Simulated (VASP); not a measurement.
A run of VASP 6.6.1:

The input INCAR:

```
SYSTEM = MnPt
PREC = Accurate
ENCUT = 520
EDIFF = 1E-7
ISMEAR = 0
SIGMA = 0.1
LREAL = .False.
LASPH = .True.
NELM = 150
ALGO = Fast
ISIF = 2
LWAVE = .False.
LCHARG = .False.
ISPIN = 2
MAGMOM = 4 0
LORBIT = 11
LMAXMIX = 4
GGA = PE
NBANDS = 22
```

File KPOINTS:

```
regular mesh
0
Gamma
  6 6 6
  0 0 0
```

Contents of POSCAR:

```
MnPt
1.0
    2.8300000000      0.0000000000      0.0000000000
    0.0000000000      2.8300000000      0.0000000000
    0.0000000000      0.0000000000      3.6600000000
Mn Pt
1 1
Direct
    0.0000000000      0.0000000000      0.0000000000
    0.5000000000      0.5000000000      0.5000000000
```

Potentials or basis: VASP PAW PBE potentials, release 64 (Mn_pv, Pt).

Command:

```console
$ cat potpaw_PBE.64/Mn_pv/POTCAR potpaw_PBE.64/Pt/POTCAR > POTCAR
$ mpirun -np 1 vasp_std > vasp.out
```

Hardware: 1 thread of Intel(R) Xeon(R) Platinum 8375C CPU @ 2.90GHz (Ice Lake), with other jobs on the host.

**Question.** Estimate the wall time of this run.

**Answer.** Run time: 69 s on 1 thread of Intel(R) Xeon(R) Platinum 8375C CPU @ 2.90GHz (Ice Lake) (shared host), peak memory 0.18 GiB. Counts: scf iterations 17, k points 40.
